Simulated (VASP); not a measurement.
# SiP2O7 (Pa-3) in VASP: electric field gradients with r2SCAN

Aim: the electric field gradients of SiP2O7 with r2SCAN.

All numbers are computed with VASP 6.6.1; they aren't measurements. Logs are shortened: lines on timing, memory, paths and dates and some standing lists are left out, and cuts for length are marked.

**1. The cell of the first run**

It takes space group Pa-3 (No. 205, cubic). The conventional cell has a = 7.734 Å, b = 7.734 Å, c = 7.734 Å, α = 90.00°, β = 90.00°, γ = 90.00°. Within 2.3 Å of Si (site symmetry -3) lie 6 O at 1.76 Å. Within 2.0 Å of P (site symmetry 3) lie 4 O at 1.51 to 1.59 Å. Within 2.0 Å of O (site symmetry 1) lie 1 P at 1.51 Å and 1 Si at 1.76 Å. O (site symmetry -3) has 2 P at 1.59 Å within 2.1 Å.

**2. Electric field gradients, r2SCAN**

Contents of POSCAR:

```
SiP2O7
1.0
    7.7336670000      0.0000000000      0.0000000000
    0.0000000000      7.7336670000      0.0000000000
    0.0000000000      0.0000000000      7.7336670000
Si P O
4 8 28
Direct
    0.0000000000      0.0000000000      0.0000000000
    0.5000000000      0.0000000000      0.5000000000
    0.5000000000      0.5000000000      0.0000000000
    0.0000000000      0.5000000000      0.5000000000
    0.6190060000      0.8809940000      0.1190060000
    0.8809940000      0.1190060000      0.6190060000
    0.1190060000      0.6190060000      0.8809940000
    0.3809940000      0.3809940000      0.3809940000
    0.6190060000      0.6190060000      0.6190060000
    0.8809940000      0.3809940000      0.1190060000
    0.1190060000      0.8809940000      0.3809940000
    0.3809940000      0.1190060000      0.8809940000
    0.9391000000      0.1952440000      0.1012330000
    0.4391000000      0.3047560000      0.8987670000
    0.0609000000      0.6952440000      0.3987670000
    0.3047560000      0.8987670000      0.4391000000
    0.3987670000      0.0609000000      0.6952440000
    0.8987670000      0.4391000000      0.3047560000
    0.1952440000      0.1012330000      0.9391000000
    0.1012330000      0.9391000000      0.1952440000
    0.6952440000      0.3987670000      0.0609000000
    0.8047560000      0.6012330000      0.5609000000
    0.6012330000      0.5609000000      0.8047560000
    0.5609000000      0.8047560000      0.6012330000
    0.5000000000      0.5000000000      0.5000000000
    0.0000000000      0.5000000000      0.0000000000
    0.0000000000      0.0000000000      0.5000000000
    0.5000000000      0.0000000000      0.0000000000
    0.4391000000      0.1952440000      0.3987670000
    0.3987670000      0.4391000000      0.1952440000
    0.1952440000      0.3987670000      0.4391000000
    0.3047560000      0.6012330000      0.9391000000
    0.8987670000      0.0609000000      0.8047560000
    0.8047560000      0.8987670000      0.0609000000
    0.1012330000      0.5609000000      0.6952440000
    0.6012330000      0.9391000000      0.3047560000
    0.6952440000      0.1012330000      0.5609000000
    0.9391000000      0.3047560000      0.6012330000
    0.5609000000      0.6952440000      0.1012330000
    0.0609000000      0.8047560000      0.8987670000
```

Contents of INCAR.step1:

```
ALGO = Normal
EDIFF = 1E-4
ENCUT = 520
GGA = PE
ISMEAR = -1
LASPH = T
LCHARG = F
LREAL = Auto
LUSENCCL = F
LWAVE = T
NBANDS = 138
NELM = 100
PREC = Accurate
SIGMA = 0.02
```

Contents of INCAR.step2:

```
ALGO = Normal
EDIFF = 1E-8
ENCUT = 520
ISIF = 2
ISMEAR = -1
ISTART = 1
LASPH = T
LCHARG = F
LEFG = T
LMIXTAU = T
LREAL = Auto
LUSENCCL = F
LWAVE = F
METAGGA = R2SCAN
NBANDS = 138
NELM = 100
PREC = Accurate
SIGMA = 0.02
```

Contents of KPOINTS:

```
k-points
0
Gamma
  3 3 3
```

Potentials or basis: VASP PAW PBE potentials, release 64 (Si, P, O).

On the command line:

```sh
cat potpaw_PBE.64/Si/POTCAR potpaw_PBE.64/P/POTCAR potpaw_PBE.64/O/POTCAR > POTCAR
cp INCAR.step1 INCAR
mpirun -np 1 vasp_std > vasp.out
cp INCAR.step2 INCAR
mpirun -np 1 vasp_std > vasp.out
```

OUTCAR:

```text
EDIFF = 1E-8
   ENCUT = 520
   ISIF = 2
   ISMEAR = -1
   ISTART = 1
   LASPH = T
   LREAL = Auto
   METAGGA = R2SCAN
   NELM = 100
   PREC = Accurate

 ion  position               nearest neighbor table
   1  0.000  0.000  0.000-  13 1.76  19 1.76  20 1.76  33 1.76  34 1.76  40 1.76
   2  0.500  0.000  0.500-  16 1.76  17 1.76  24 1.76  29 1.76  36 1.76  37 1.76
   3  0.500  0.500  0.000-  14 1.76  21 1.76  23 1.76  30 1.76  32 1.76  39 1.76
   4  0.000  0.500  0.500-  15 1.76  18 1.76  22 1.76  31 1.76  35 1.76  38 1.76
   5  0.619  0.881  0.119-  34 1.51  36 1.51  39 1.51  28 1.59
   6  0.881  0.119  0.619-  33 1.51  37 1.51  38 1.51  27 1.59
   7  0.119  0.619  0.881-  32 1.51  35 1.51  40 1.51  26 1.59
   8  0.381  0.381  0.381-  29 1.51  30 1.51  31 1.51  25 1.59
   9  0.619  0.619  0.619-  22 1.51  23 1.51  24 1.51  25 1.59
  10  0.881  0.381  0.119-  13 1.51  18 1.51  21 1.51  26 1.59
  11  0.119  0.881  0.381-  15 1.51  16 1.51  20 1.51  27 1.59
  12  0.381  0.119  0.881-  14 1.51  17 1.51  19 1.51  28 1.59
  13  0.939  0.195  0.101-  10 1.51   1 1.76
  14  0.439  0.305  0.899-  12 1.51   3 1.76
  15  0.061  0.695  0.399-  11 1.51   4 1.76
  16  0.305  0.899  0.439-  11 1.51   2 1.76
  17  0.399  0.061  0.695-  12 1.51   2 1.76
[... 21 lines left out ...]
  39  0.561  0.695  0.101-   5 1.51   3 1.76
  40  0.061  0.805  0.899-   7 1.51   1 1.76

  LATTYP: Found a simple cubic cell.
 ALAT       =     7.7336670000

  Lattice vectors:

 A1 = (   7.7336670000,   0.0000000000,   0.0000000000)
 A2 = (   0.0000000000,   7.7336670000,   0.0000000000)
 A3 = (   0.0000000000,   0.0000000000,   7.7336670000)

Analysis of symmetry for initial positions (statically):
=====================================================================
 Subroutine PRICEL returns:
 Original cell was already a primitive cell.

 Routine SETGRP: Setting up the symmetry group for a
 simple cubic supercell.

 Subroutine GETGRP returns: Found 24 space group operations
 (whereof  6 operations were pure point group operations)
 out of a pool of 48 trial point group operations.

The static configuration has the point symmetry S_6 .
 The point group associated with its full space group is T_h .

Analysis of symmetry for dynamics (positions and initial velocities):
=====================================================================
 Subroutine PRICEL returns:
 Original cell was already a primitive cell.

 Routine SETGRP: Setting up the symmetry group for a
 simple cubic supercell.

 Subroutine GETGRP returns: Found 24 space group operations
 (whereof  6 operations were pure point group operations)
 out of a pool of 48 trial point group operations.

The dynamic configuration has the point symmetry S_6 .
 The point group associated with its full space group is T_h .

 Subroutine INISYM returns: Found 24 space group operations
 (whereof  6 operations are pure point group operations),
 and found     1 'primitive' translations

----------------------------------------------------------------------------------------

                                     Primitive cell

  volume of cell :     462.5476

  direct lattice vectors                    reciprocal lattice vectors
     7.733667000  0.000000000  0.000000000     0.129304766  0.000000000  0.000000000
     0.000000000  7.733667000  0.000000000     0.000000000  0.129304766  0.000000000
     0.000000000  0.000000000  7.733667000     0.000000000  0.000000000  0.129304766

  length of vectors
     7.733667000  7.733667000  7.733667000     0.129304766  0.129304766  0.129304766

  position of ions in fractional coordinates (direct lattice)
     0.000000000  0.000000000  0.000000000
     0.500000000  0.000000000  0.500000000
     0.500000000  0.500000000  0.000000000
     0.000000000  0.500000000  0.500000000
     0.619006000  0.880994000  0.119006000
     0.880994000  0.119006000  0.619006000
[... 32 lines left out ...]
     0.560900000  0.695244000  0.101233000
[... 100 lines left out ...]
   NFREE  =      0    steps in history (QN), initial steepest desc. (CG)
   ISIF   =      2    stress and relaxation
   ISYM   =      2    0-nonsym 1-usesym 2-fastsym
   POTIM  = 0.5000    time-step for ionic-motion
   TEBEG  =    0.0;   TEEND  =   0.0 temperature during run
   PSTRESS=    0.0 pullay stress
   NELECT =     224.0000    total number of electrons
   NUPDOWN=      -1.0000    fix difference up-down
   EMIN   =  10.00;   EMAX   =-10.00  energy-range for DOS
   EFERMI =   0.00;   METHOD = LEGACY
   ISMEAR =    -1;   SIGMA  =   0.02  broadening in eV -4-tet -1-fermi 0-gaus
   EFERMI_NEDOS =   21; number of points for ismear=-14 and -15
   IALGO  =     38    algorithm
   IMIX   =      4    mixing-type and parameters
     AMIX     =   0.40;   BMIX     =  1.00
     AMIX_MAG =   1.60;   BMIX_MAG =  1.00
  volume/ion in A,a.u.               =      11.56        78.04
  Fermi-wavevector in a.u.,A,eV,Ry     =   1.285599  2.429429 22.487214  1.652764
  Thomas-Fermi vector in A             =   2.417723
   LORBIT       =      0    0 simple, 1 ext, 2 COOP (PROOUT), +10 PAW based schemes
   METAGGA = R2SCAN    functional components
   LHFCALC =     F    Hartree Fock is set to
   AEXX    =    0.0000 exact exchange contribution
   IVDW    =     0    specifies the selected vdW correction
   LEPSILON=     F    determine dielectric tensor
   LRPA    =     F    only Hartree local field effects (RPA)
 non-spin polarized calculation
  energy-cutoff  :      520.00
  volume of cell :      462.55
 maximum number of plane-waves:     12533
 NGX is ok and might be reduce to    60
   NGX = 29   NGY = 29   NGZ = 29

 number of electron     224.0000004 magnetization

 Free energy of the ion-electron system (eV)
  ---------------------------------------------------
  ext. energy  EPLUGINS =         0.00000000
  ---------------------------------------------------
  free energy    TOTEN  =      -374.02863880 eV

  energy without entropy =     -374.02863880  energy(sigma->0) =     -374.02863880

 E-fermi :   2.1419     XC(G=0): -10.1598

 val. band max:        1.5952624340   @ k =   0.0000   0.0000   0.0000
 cond. band min:       7.8760412899   @ k =   0.0000   0.0000   0.0000
 fundamental gap:      6.2807788559
 Fermi energy:         2.1418617219

 k-point     1 :       0.0000    0.0000    0.0000
  band No.  band energies     occupation
      1     -21.1216      2.00000
      2     -20.7111      2.00000
      3     -20.7111      2.00000
      4     -20.7111      2.00000
      5     -19.8089      2.00000
      6     -19.8089      2.00000
[... 497 lines left out ...]
    123      11.0377      0.00000
    124      11.1599      0.00000
 [bands above 124 left out]

------------------------ aborting loop because EDIFF is reached ----------------------------------------

  FORCE on cell =-STRESS in cart. coord.  units (eV):
  Direction    XX          YY          ZZ          XY          YZ          ZX
  --------------------------------------------------------------------------------------
  -------------------------------------------------------------------------------------
  Total      -20.0689670    -20.0689670    -20.0689670      0.0000000     -0.0000000     -0.0000000
  in kB      -69.5151071    -69.5151071    -69.5151071      0.0000000     -0.0000000     -0.0000000
  external PRESSURE =     -69.5151071 kB  Pullay stress =       0.0000000 kB

 VOLUME and BASIS-vectors are now :
 -----------------------------------------------------------------------------
  energy-cutoff  :      520.00
  volume of cell :      462.55
      direct lattice vectors                 reciprocal lattice vectors
     7.733667000  0.000000000  0.000000000     0.129304766  0.000000000  0.000000000
     0.000000000  7.733667000  0.000000000     0.000000000  0.129304766  0.000000000
     0.000000000  0.000000000  7.733667000     0.000000000  0.000000000  0.129304766

 POSITION                                       TOTAL-FORCE (eV/Angst)
 -----------------------------------------------------------------------------------
      0.00000      0.00000      0.00000        -0.000000      0.000000      0.000000
      3.86683      0.00000      3.86683        -0.000000      0.000000      0.000000
      3.86683      3.86683      0.00000        -0.000000      0.000000      0.000000
      0.00000      3.86683      3.86683        -0.000000      0.000000      0.000000
      4.78719      6.81331      0.92035         0.111875     -0.111875      0.111875
      6.81331      0.92035      4.78719        -0.111875      0.111875      0.111875
[... 32 lines left out ...]
      4.33781      5.37679      0.78290         0.140342      0.439614     -0.052848
      0.47098      6.22371      6.95076         0.140342     -0.439614      0.052848
 -----------------------------------------------------------------------------------
    total drift:                                0.000000     -0.000000     -0.000000

  FREE ENERGIE OF THE ION-ELECTRON SYSTEM (eV)
  ---------------------------------------------------
  free  energy   TOTEN  =      -374.0286388015 eV

  energy  without entropy=     -374.0286388015  energy(sigma->0) =     -374.02863880

 Electric field gradients (V/A^2)
---------------------------------------------------------------------
 ion       V_xx      V_yy      V_zz      V_xy      V_xz      V_yz
---------------------------------------------------------------------
   1       0.000    -0.000    -0.000     0.047     0.047     0.047
   2       0.000     0.000    -0.000     0.047    -0.047    -0.047
   3       0.000    -0.000    -0.000    -0.047    -0.047     0.047
   4       0.000     0.000    -0.000    -0.047     0.047    -0.047
   5      -0.000     0.000    -0.000   -26.987    26.987   -26.987
   6      -0.000     0.000    -0.000   -26.987   -26.987    26.987
[... 32 lines left out ...]
  39     -58.051   110.398   -52.347    48.526    14.307    33.732
  40     -58.051   110.398   -52.347   -48.526   -14.307    33.732
---------------------------------------------------------------------

 Electric field gradients after diagonalization (V/A^2)
 (convention: |V_zz| > |V_xx| > |V_yy|)
----------------------------------------------------------------------
 ion       V_xx      V_yy      V_zz     asymmetry (V_yy - V_xx)/ V_zz
----------------------------------------------------------------------
   1      -0.047    -0.047     0.094       0.000
   2      -0.047    -0.047     0.094       0.000
   3      -0.047    -0.047     0.094       0.000
   4      -0.047    -0.047     0.094       0.000
   5     -26.987   -26.987    53.973       0.000
   6     -26.987   -26.987    53.973       0.000
[... 32 lines left out ...]
  39     -72.911   -57.668   130.578       0.117
  40     -72.911   -57.668   130.578       0.117
----------------------------------------------------------------------

           NMR quadrupolar parameters

 Cq : quadrupolar parameter    Cq=e*Q*V_zz/h
 eta: asymmetry parameters     (V_yy - V_xx)/ V_zz
 Q  : nuclear electric quadrupole moment in mb (millibarn)
----------------------------------------------------------------------
 ion       Cq(MHz)       eta       Q (mb)
----------------------------------------------------------------------
   1       0.000       0.000       1.000
   2       0.000       0.000       1.000
   3       0.000       0.000       1.000
   4       0.000       0.000       1.000
   5       0.131       0.000       1.000
   6       0.131       0.000       1.000
[... 32 lines left out ...]
  39       0.316       0.117       1.000
  40       0.316       0.117       1.000
----------------------------------------------------------------------
```

Wall time 1.7 min (1 × NVIDIA H100 80GB with 1 thread of Intel Xeon Platinum 8481C at 2.70GHz (Sapphire Rapids), shared host); peak memory 1.5 GiB.

What came out:

* Free energy: -374.0286 eV
* Pressure: -7.0 GPa
* Largest force: 0.464 eV/Å
* Band gap on the k mesh: 6.28 eV
* Largest electric field gradient by atom: Si +0.1; P +54.0; O +130.6, +164.0 (each value once) V/Å²

Forces on the atoms (eV/Å):
```
Si   0.000  0.000  0.000
Si   0.000  0.000  0.000
Si   0.000  0.000  0.000
Si   0.000  0.000  0.000
P    0.112 -0.112  0.112
P   -0.112  0.112  0.112
P    0.112  0.112 -0.112
P   -0.112 -0.112 -0.112
P    0.112  0.112  0.112
P   -0.112 -0.112  0.112
P    0.112 -0.112 -0.112
P   -0.112  0.112 -0.112
O   -0.140  0.440 -0.053
O   -0.140 -0.440  0.053
O    0.140  0.440  0.053
O   -0.440  0.053 -0.140
O    0.053  0.140  0.440
O    0.053 -0.140 -0.440
O    0.440 -0.053 -0.140
O   -0.053 -0.140  0.440
O    0.440  0.053  0.140
O   -0.440 -0.053  0.140
O   -0.053  0.140 -0.440
O    0.140 -0.440 -0.053
O    0.000  0.000  0.000
O    0.000  0.000  0.000
O    0.000  0.000  0.000
O    0.000  0.000  0.000
O   -0.140  0.440  0.053
O    0.053 -0.140  0.440
O    0.440  0.053 -0.140
O   -0.440 -0.053 -0.140
O    0.053  0.140 -0.440
O   -0.440  0.053  0.140
O   -0.053  0.140  0.440
O   -0.053 -0.140 -0.440
O    0.440 -0.053  0.140
O   -0.140 -0.440 -0.053
O    0.140  0.440 -0.053
O    0.140 -0.440  0.053
```

Levels at points of the mesh, in eV from the valence-band top:
| k point | band 108 | band 109 | band 110 | band 111 | band 112 | band 113 | band 114 | band 115 | band 116 | band 117 |
| --- | --- | --- | --- | --- | --- | --- | --- | --- | --- | --- |
| (0.00, 0.00, 0.00) | -0.57 | -0.52 | 0.00 | 0.00 | 0.00 | 6.28 | 7.72 | 7.97 | 7.97 | 7.97 |

Electric field gradients, principal values (V/Å²):
| atom | least | middle | greatest (by size) |
| --- | --- | --- | --- |
| 1 Si | -0.047 | -0.047 | 0.094 |
| 2 Si | -0.047 | -0.047 | 0.094 |
| 3 Si | -0.047 | -0.047 | 0.094 |
| 4 Si | -0.047 | -0.047 | 0.094 |
| 5 P | -26.987 | -26.987 | 53.973 |
| 6 P | -26.987 | -26.987 | 53.973 |
| 7 P | -26.987 | -26.987 | 53.973 |
| 8 P | -26.987 | -26.987 | 53.973 |
| 9 P | -26.987 | -26.987 | 53.973 |
| 10 P | -26.987 | -26.987 | 53.973 |
| 11 P | -26.987 | -26.987 | 53.973 |
| 12 P | -26.987 | -26.987 | 53.973 |
| 13 O | -57.668 | -72.911 | 130.578 |
| 14 O | -57.668 | -72.911 | 130.578 |
| 15 O | -57.668 | -72.911 | 130.578 |
| 16 O | -57.668 | -72.911 | 130.578 |
| 17 O | -57.668 | -72.911 | 130.578 |
| 18 O | -57.668 | -72.911 | 130.578 |
| 19 O | -57.668 | -72.911 | 130.578 |
| 20 O | -57.668 | -72.911 | 130.578 |
| 21 O | -57.668 | -72.911 | 130.578 |
| 22 O | -57.668 | -72.911 | 130.578 |
| 23 O | -57.668 | -72.911 | 130.578 |
| 24 O | -57.668 | -72.911 | 130.578 |
| 25 O | -81.979 | -81.979 | 163.959 |
| 26 O | -81.979 | -81.979 | 163.959 |
| 27 O | -81.979 | -81.979 | 163.959 |
| 28 O | -81.979 | -81.979 | 163.959 |
| 29 O | -57.668 | -72.911 | 130.578 |
| 30 O | -57.668 | -72.911 | 130.578 |
| 31 O | -57.668 | -72.911 | 130.578 |
| 32 O | -57.668 | -72.911 | 130.578 |
| 33 O | -57.668 | -72.911 | 130.578 |
| 34 O | -57.668 | -72.911 | 130.578 |
| 35 O | -57.668 | -72.911 | 130.578 |
| 36 O | -57.668 | -72.911 | 130.578 |
| 37 O | -57.668 | -72.911 | 130.578 |
| 38 O | -57.668 | -72.911 | 130.578 |
| 39 O | -57.668 | -72.911 | 130.578 |
| 40 O | -57.668 | -72.911 | 130.578 |

Caveat: the cell stands under tension; without QUAD_EFG the Cq values of the log hold for a quadrupole moment of 1 mb, not for the nuclei; the PAW data sets were made with another functional, which shifts forces and pressure a little.
